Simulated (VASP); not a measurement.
MoPd under changes of volume

One of the cells (14.533 Å³/atom); the others are scaled copies at fixed shape and fractional positions:

```
Pd Mo
1.0
     1.35812    0.78411    4.54905
    -1.35812    0.78411    4.54905
     0.00000   -1.56822    4.54905
Pd Mo
1 1
Direct
  0.50000 0.50000 0.50000
  0.00000 0.00000 0.00000
```

The cell comes from a database or a generator and needn't be the stable form of this composition.

- Program: VASP 6.6.1
- Functional: LDA
- Potentials or basis: VASP PAW LDA potentials, release 64 (Pd, Mo_sv)
- Cutoff: 520 eV
- k mesh: 10 × 10 × 10
- Occupations: fermi-dirac, width 0.05 eV
- Spin: no spin polarisation

| volume (Å³/atom) | energy over the lowest point (meV/atom) | pressure (GPa) |
| --- | --- | --- |
| 13.952 | ? | ? |
| 14.242 | 4.83 | 5.5 |
| 14.533 | 0.00 | -0.1 |
| 14.824 | 4.81 | -5.1 |
| 15.114 | 18.20 | -9.6 |

Question: What does the run at 13.952 Å³/atom give?

Answer: Energy over the lowest point 20.47 meV/atom; pressure 11.8 GPa.

Worked out: A Birch-Murnaghan fit of order 2 (a polynomial in V^(-2/3)) to the other rows has its minimum at 14.53 Å³/atom with B0 = V·E''(V) = 264 GPa at fixed shape and positions, which overstates the stiffness. It gives 20.18 meV/atom at 13.952 Å³/atom, against the run's 20.47, and -dE/dV = 11.6 GPa, against 11.8.

Energies are extrapolated to zero smearing.

Timing: 5 timed runs behind this (LDA equation of state; inputs of 2 atoms) needed 64 to 72 s of wall time each (median 66 s), on one MPI rank of AMD EPYC 9R45 (Zen 5). Launch command: `mpirun -np 1 vasp_std > vasp.out`. The hosts were shared with other jobs, which can slow a run.
